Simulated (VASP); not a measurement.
# Mg3CuO4 (Pm-3m) in VASP: single point with PBEsol+U

Aim: the single point of Mg3CuO4 with PBEsol+U.

Program: VASP 6.6.1. These are calculated values, not measurements. Logs are shortened: lines on timing, memory, paths and dates and some standing lists are left out, and cuts for length are marked.

### Step 1. The cell of the first run

Symmetry: Pm-3m, No. 221, cubic system. The conventional cell has a = 4.200 Å, b = 4.200 Å, c = 4.200 Å, α = 90.00°, β = 90.00°, γ = 90.00°. Within 2.8 Å of Cu (site symmetry m-3m) lie 6 O at 2.10 Å. Within 2.8 Å of Mg (site symmetry 4/mmm) lie 6 O at 2.10 Å. Mg (site symmetry 4/mmm) has 6 O at 2.10 Å within 2.8 Å. Within 2.8 Å of O (site symmetry 4/mmm) lie 4 Mg at 2.10 Å and 2 Cu at 2.10 Å. Within 2.8 Å of O (site symmetry m-3m) lie 6 Mg at 2.10 Å. O (site symmetry 4/mmm) has 2 Cu at 2.10 Å and 4 Mg at 2.10 Å within 2.8 Å.

### Step 2. Single point, PBEsol+U, collinear spin

Contents of INCAR:

```
SYSTEM = Mg3CuO4
PREC = Accurate ; ENCUT = 520
EDIFF = 1E-6 ; ISMEAR = -1
SIGMA = 0.02 ; LREAL = Auto
LASPH = .TRUE. ; NELM = 150
ALGO = Normal ; ISIF = 2
LWAVE = .FALSE. ; LCHARG = .TRUE.
ISPIN = 2 ; MAGMOM = 1 1 0 0 0 0 0 0 0 0 0 0 0 0 0 0
LORBIT = 11 ; LMAXMIX = 4
LDAU = .TRUE. ; LDAUTYPE = 2
LDAUL = 2 -1 -1 ; LDAUU = 6 0 0
LDAUJ = 0 0 0 ; LDAUPRINT = 1
GGA = PS ; LELF = .TRUE.
LVHAR = .TRUE. ; NBANDS = 59
```

Contents of KPOINTS:

```
regular mesh
0
G
  2 4 4
  0 0 0
```

Contents of POSCAR:

```
Mg3CuO4
1.0
    8.3992880000      0.0000000000      0.0000000000
    0.0000000000      4.1996440000      0.0000000000
    0.0000000000      0.0000000000      4.1996440000
Cu Mg O
2 6 8
Direct
    0.0000000000      0.0000000000      0.0000000000
    0.5000000000      0.0000000000      0.0000000000
    0.2500000000      0.5000000000      0.0000000000
    0.7500000000      0.5000000000      0.0000000000
    0.2500000000      0.0000000000      0.5000000000
    0.7500000000      0.0000000000      0.5000000000
    0.0000000000      0.5000000000      0.5000000000
    0.5000000000      0.5000000000      0.5000000000
    0.0000000000      0.5000000000      0.0000000000
    0.5000000000      0.5000000000      0.0000000000
    0.0000000000      0.0000000000      0.5000000000
    0.5000000000      0.0000000000      0.5000000000
    0.2500000000      0.5000000000      0.5000000000
    0.7500000000      0.5000000000      0.5000000000
    0.2500000000      0.0000000000      0.0000000000
    0.7500000000      0.0000000000      0.0000000000
```

Potentials or basis: VASP PAW PBE potentials, release 64 (Cu, Mg, O).

On the command line:

```
cat potpaw_PBE.64/Cu/POTCAR potpaw_PBE.64/Mg/POTCAR potpaw_PBE.64/O/POTCAR > POTCAR
mpirun -np 1 vasp_std > vasp.out
```

OUTCAR:

```text
SYSTEM = Mg3CuO4
   PREC = Accurate
   ENCUT = 520
   EDIFF = 1E-6
   ISMEAR = -1
   LREAL = Auto
   LASPH = .TRUE.
   NELM = 150
   ISIF = 2
   ISPIN = 2
   LORBIT = 11
   GGA = PS

 ion  position               nearest neighbor table
   1  0.000  0.000  0.000-   9 2.10  11 2.10  15 2.10  16 2.10  11 2.10   9 2.10   4 2.97   5 2.97
                             6 2.97   5 2.97   6 2.97   7 2.97   7 2.97   3 2.97   4 2.97   7 2.97
   2  0.500  0.000  0.000-  10 2.10  12 2.10  15 2.10  16 2.10  12 2.10  10 2.10   4 2.97   5 2.97
                             6 2.97   5 2.97   6 2.97   8 2.97   8 2.97   3 2.97   4 2.97   8 2.97
   3  0.250  0.500  0.000-   9 2.10  10 2.10  13 2.10  15 2.10  13 2.10  15 2.10   2 2.97   5 2.97
                             7 2.97   5 2.97   7 2.97   8 2.97   8 2.97   1 2.97   2 2.97   5 2.97
   4  0.750  0.500  0.000-   9 2.10  10 2.10  14 2.10  16 2.10  14 2.10  16 2.10   2 2.97   6 2.97
                             7 2.97   6 2.97   7 2.97   8 2.97   8 2.97   1 2.97   2 2.97   6 2.97
   5  0.250  0.000  0.500-  11 2.10  12 2.10  13 2.10  15 2.10  15 2.10  13 2.10   2 2.97   3 2.97
                             7 2.97   1 2.97   2 2.97   3 2.97   8 2.97   3 2.97   7 2.97   8 2.97
   6  0.750  0.000  0.500-  11 2.10  12 2.10  14 2.10  16 2.10  16 2.10  14 2.10   2 2.97   4 2.97
                             7 2.97   1 2.97   2 2.97   4 2.97   8 2.97   4 2.97   7 2.97   8 2.97
   7  0.000  0.500  0.500-   9 2.10  11 2.10  13 2.10  14 2.10   9 2.10  11 2.10   3 2.97   4 2.97
                             5 2.97   1 2.97   3 2.97   4 2.97   6 2.97   1 2.97   5 2.97   6 2.97
   8  0.500  0.500  0.500-  10 2.10  12 2.10  13 2.10  14 2.10  10 2.10  12 2.10   3 2.97   4 2.97
                             5 2.97   2 2.97   3 2.97   4 2.97   6 2.97   2 2.97   5 2.97   6 2.97
   9  0.000  0.500  0.000-   1 2.10   3 2.10   4 2.10   7 2.10   7 2.10   1 2.10
  10  0.500  0.500  0.000-   2 2.10   3 2.10   4 2.10   8 2.10   8 2.10   2 2.10
  11  0.000  0.000  0.500-   1 2.10   5 2.10   6 2.10   7 2.10   1 2.10   7 2.10
  12  0.500  0.000  0.500-   2 2.10   5 2.10   6 2.10   8 2.10   2 2.10   8 2.10
  13  0.250  0.500  0.500-   3 2.10   5 2.10   7 2.10   8 2.10   3 2.10   5 2.10
  14  0.750  0.500  0.500-   4 2.10   6 2.10   7 2.10   8 2.10   4 2.10   6 2.10
  15  0.250  0.000  0.000-   1 2.10   2 2.10   3 2.10   5 2.10   5 2.10   3 2.10
  16  0.750  0.000  0.000-   1 2.10   2 2.10   4 2.10   6 2.10   6 2.10   4 2.10

  LATTYP: Found a simple tetragonal cell.
 ALAT       =     4.1996440000
 C/A-ratio  =     2.0000000000

  Lattice vectors:

 A1 = (   0.0000000000,   4.1996440000,   0.0000000000)
 A2 = (   0.0000000000,   0.0000000000,   4.1996440000)
 A3 = (   8.3992880000,   0.0000000000,   0.0000000000)

Analysis of symmetry for initial positions (statically):
=====================================================================
 Subroutine PRICEL returns following result:

  LATTYP: Found a simple cubic cell.
 ALAT       =     4.1996440000
[... 12 lines left out ...]
 Subroutine GETGRP returns: Found 16 space group operations
 (whereof 16 operations were pure point group operations)
 out of a pool of 16 trial point group operations.

The static configuration has the point symmetry D_4h.

Analysis of symmetry for dynamics (positions and initial velocities):
=====================================================================
 Subroutine PRICEL returns following result:

  LATTYP: Found a simple cubic cell.
 ALAT       =     4.1996440000
[... 12 lines left out ...]
 Subroutine GETGRP returns: Found 16 space group operations
 (whereof 16 operations were pure point group operations)
 out of a pool of 16 trial point group operations.

The dynamic configuration has the point symmetry D_4h.

Analysis of structural, dynamic, and magnetic symmetry:
=====================================================================
 Subroutine PRICEL returns following result:

  LATTYP: Found a simple cubic cell.
 ALAT       =     4.1996440000
[... 12 lines left out ...]
 Subroutine GETGRP returns: Found 16 space group operations
 (whereof 16 operations were pure point group operations)
 out of a pool of 16 trial point group operations.

The overall configuration has the point symmetry D_4h.

 Subroutine INISYM returns: Found 16 space group operations
 (whereof 16 operations are pure point group operations),
 and found     2 'primitive' translations

----------------------------------------------------------------------------------------

[... 175 lines left out ...]
 -0.0000 -0.0000  0.0000  0.9705  0.0000
 -0.0000  0.0000  0.0000  0.0000  0.9724

spin component  2

  0.9694  0.0000  0.0000  0.0000  0.0000
  0.0000  0.9694 -0.0000 -0.0000 -0.0000
  0.0000 -0.0000  0.7857 -0.0000 -0.0000
  0.0000 -0.0000 -0.0000  0.9694 -0.0000
  0.0000 -0.0000 -0.0000 -0.0000  0.7857

 occupancies and eigenvectors

  o =  0.7857  v =  0.0000  0.0000  0.0000  0.0000  0.0000  0.0000  0.0000 -0.8660  0.0000 -0.5000      0.0000  0.0000  0.0000  0.0000  0.0000  0.0000  0.0000  0.0000  0.0000  0.0000
  o =  0.7857  v =  0.0000  0.0000  0.0000  0.0000  0.0000  0.0000  0.0000  0.5000 -0.0000 -0.8660      0.0000  0.0000  0.0000  0.0000  0.0000  0.0000  0.0000  0.0000  0.0000  0.0000
  o =  0.9694  v =  0.0000  0.0000  0.0000  0.0000  0.0000  0.0000  0.0000 -0.0000 -1.0000  0.0000      0.0000  0.0000  0.0000  0.0000  0.0000  0.0000  0.0000  0.0000  0.0000  0.0000
  o =  0.9694  v =  0.0000  0.0000  0.0000  0.0000  0.0000  1.0000  0.0000  0.0000  0.0000  0.0000      0.0000  0.0000  0.0000  0.0000  0.0000  0.0000  0.0000  0.0000  0.0000  0.0000
  o =  0.9694  v =  0.0000  0.0000  0.0000  0.0000  0.0000  0.0000 -1.0000  0.0000 -0.0000 -0.0000      0.0000  0.0000  0.0000  0.0000  0.0000  0.0000  0.0000  0.0000  0.0000  0.0000
  o =  0.9705  v =  0.0000 -1.0000  0.0000  0.0000 -0.0000  0.0000  0.0000  0.0000  0.0000  0.0000      0.0000  0.0000  0.0000  0.0000  0.0000  0.0000  0.0000  0.0000  0.0000  0.0000
  o =  0.9705  v =  0.0000 -0.0000 -0.0000 -1.0000  0.0000  0.0000  0.0000  0.0000  0.0000  0.0000      0.0000  0.0000  0.0000  0.0000  0.0000  0.0000  0.0000  0.0000  0.0000  0.0000
  o =  0.9705  v =  1.0000  0.0000  0.0000  0.0000  0.0000  0.0000  0.0000  0.0000  0.0000  0.0000      0.0000  0.0000  0.0000  0.0000  0.0000  0.0000  0.0000  0.0000  0.0000  0.0000
  o =  0.9724  v =  0.0000 -0.0000 -0.5000  0.0000  0.8660  0.0000  0.0000  0.0000  0.0000  0.0000      0.0000  0.0000  0.0000  0.0000  0.0000  0.0000  0.0000  0.0000  0.0000  0.0000
  o =  0.9724  v =  0.0000 -0.0000 -0.8660  0.0000 -0.5000  0.0000  0.0000  0.0000  0.0000  0.0000      0.0000  0.0000  0.0000  0.0000  0.0000  0.0000  0.0000  0.0000  0.0000  0.0000

 number of electron      82.0000043 magnetization       1.3130511

 Free energy of the ion-electron system (eV)
  ---------------------------------------------------
  ext. energy  EPLUGINS =         0.00000000
  ---------------------------------------------------
  free energy    TOTEN  =       -92.37461430 eV

  energy without entropy =      -92.36588312  energy(sigma->0) =      -92.37024871

 E-fermi :   4.7212     XC(G=0): -11.7029

 val. band max:        4.6888523933   @ k =   0.5000   0.2500   0.2500
 cond. band min:       4.7459900470   @ k =   0.5000   0.2500   0.0000
 fundamental gap:      0.0571376537
 Fermi energy:         4.7211916596

 spin component 1

 k-point     1 :       0.0000    0.0000    0.0000
  band No.  band energies     occupation
      1     -14.0250      1.00000
      2     -13.3510      1.00000
      3     -13.1726      1.00000
      4     -12.5947      1.00000
      5     -12.5946      1.00000
      6     -12.5423      1.00000
[... 661 lines left out ...]
     52      14.8104      0.00000
     53      15.8309      0.00000
 Fermi energy:         4.7211916596

 spin component 2

 k-point     1 :       0.0000    0.0000    0.0000
  band No.  band energies     occupation
      1     -13.9208      1.00000
      2     -13.2044      1.00000
      3     -13.0869      1.00000
      4     -12.4151      1.00000
      5     -12.4150      1.00000
      6     -12.3616      1.00000
[... 661 lines left out ...]
     52      15.0018      0.00000
     53      15.8543      0.00000
 [bands above 53 left out]

------------------------ aborting loop because EDIFF is reached ----------------------------------------

  FORCE on cell =-STRESS in cart. coord.  units (eV):
  Direction    XX          YY          ZZ          XY          YZ          ZX
  --------------------------------------------------------------------------------------
  -------------------------------------------------------------------------------------
  Total       -1.2241514     -1.2239365     -1.2239365     -0.0000000      0.0000000      0.0000000
  in kB      -13.2397044    -13.2373803    -13.2373803     -0.0000000      0.0000000      0.0000000
  external PRESSURE =     -13.2381550 kB  Pullay stress =       0.0000000 kB

 VOLUME and BASIS-vectors are now :
 -----------------------------------------------------------------------------
  energy-cutoff  :      520.00
  volume of cell :      148.14
      direct lattice vectors                 reciprocal lattice vectors
     8.399288000  0.000000000  0.000000000     0.119057711  0.000000000  0.000000000
     0.000000000  4.199644000  0.000000000     0.000000000  0.238115421  0.000000000
     0.000000000  0.000000000  4.199644000     0.000000000  0.000000000  0.238115421

 POSITION                                       TOTAL-FORCE (eV/Angst)
 -----------------------------------------------------------------------------------
      0.00000      0.00000      0.00000         0.000000     -0.000000      0.000000
      4.19964      0.00000      0.00000        -0.000000      0.000000      0.000000
      2.09982      2.09982      0.00000         0.000000      0.000000      0.000000
      6.29947      2.09982      0.00000         0.000000     -0.000000      0.000000
      2.09982      0.00000      2.09982         0.000000     -0.000000     -0.000000
      6.29947      0.00000      2.09982         0.000000     -0.000000     -0.000000
[... 8 lines left out ...]
      2.09982      0.00000      0.00000        -0.000000      0.000000     -0.000000
      6.29947      0.00000      0.00000        -0.000000      0.000000     -0.000000
 -----------------------------------------------------------------------------------
    total drift:                                0.000000     -0.000000      0.000000

  FREE ENERGIE OF THE ION-ELECTRON SYSTEM (eV)
  ---------------------------------------------------
  free  energy   TOTEN  =       -92.3746143049 eV

  energy  without entropy=      -92.3658831179  energy(sigma->0) =      -92.37024871

 total charge

# of ion       s       p       d       tot
------------------------------------------
    1        0.321   0.359   9.313   9.992
    2        0.321   0.359   9.313   9.992
    3        0.149   0.179   0.080   0.408
    4        0.149   0.179   0.080   0.408
    5        0.149   0.179   0.080   0.408
    6        0.149   0.179   0.080   0.408
[... 8 lines left out ...]
   15        1.549   3.473   0.000   5.022
   16        1.549   3.473   0.000   5.022
--------------------------------------------------
tot         13.900  29.725  19.105  62.730

 magnetization (x)

# of ion       s       p       d       tot
------------------------------------------
    1       -0.000   0.009   0.377   0.385
    2       -0.000   0.009   0.377   0.385
    3       -0.000  -0.001  -0.000  -0.001
    4       -0.000  -0.001  -0.000  -0.001
    5       -0.000  -0.001  -0.000  -0.001
    6       -0.000  -0.001  -0.000  -0.001
[... 8 lines left out ...]
   15        0.003   0.081   0.000   0.083
   16        0.003   0.081   0.000   0.083
--------------------------------------------------
tot          0.012   0.496   0.751   1.259
```

It took 7.1 min on 1 thread of Intel Xeon Platinum 8259CL at 2.50GHz (Skylake/Cascade Lake), shared host; peak memory 0.36 GiB.

What came out:

```yaml
Free_energy: -92.3746 eV
Pressure: -1.3 GPa
Net_moment: 1.31 μB per cell
Site_moments: Cu +0.39; Mg -0.00; O +0.08, -0.00 (each value once) μB
Valence_electrons_inside_the_program's_atomic_spheres: Cu 9.99; Mg 0.41; O 5.02, 5.08 (each value once)
```

Eigenvalues of the final occupation matrices:
| site | spin | trace | eigenvalues |
| --- | --- | --- | --- |
| site 1 d | 1 | 4.86 | 0.97 0.97 0.97 0.97 0.97 |
| site 1 d | 2 | 4.48 | 0.79 0.79 0.97 0.97 0.97 |
| site 2 d | 1 | 4.86 | 0.97 0.97 0.97 0.97 0.97 |
| site 2 d | 2 | 4.48 | 0.79 0.79 0.97 0.97 0.97 |

Caveat: the k points lie up to 0.37 Å⁻¹ apart; a moment this small can come from the mesh or the smearing; the PAW data sets were made with another functional, which shifts forces and pressure a little.
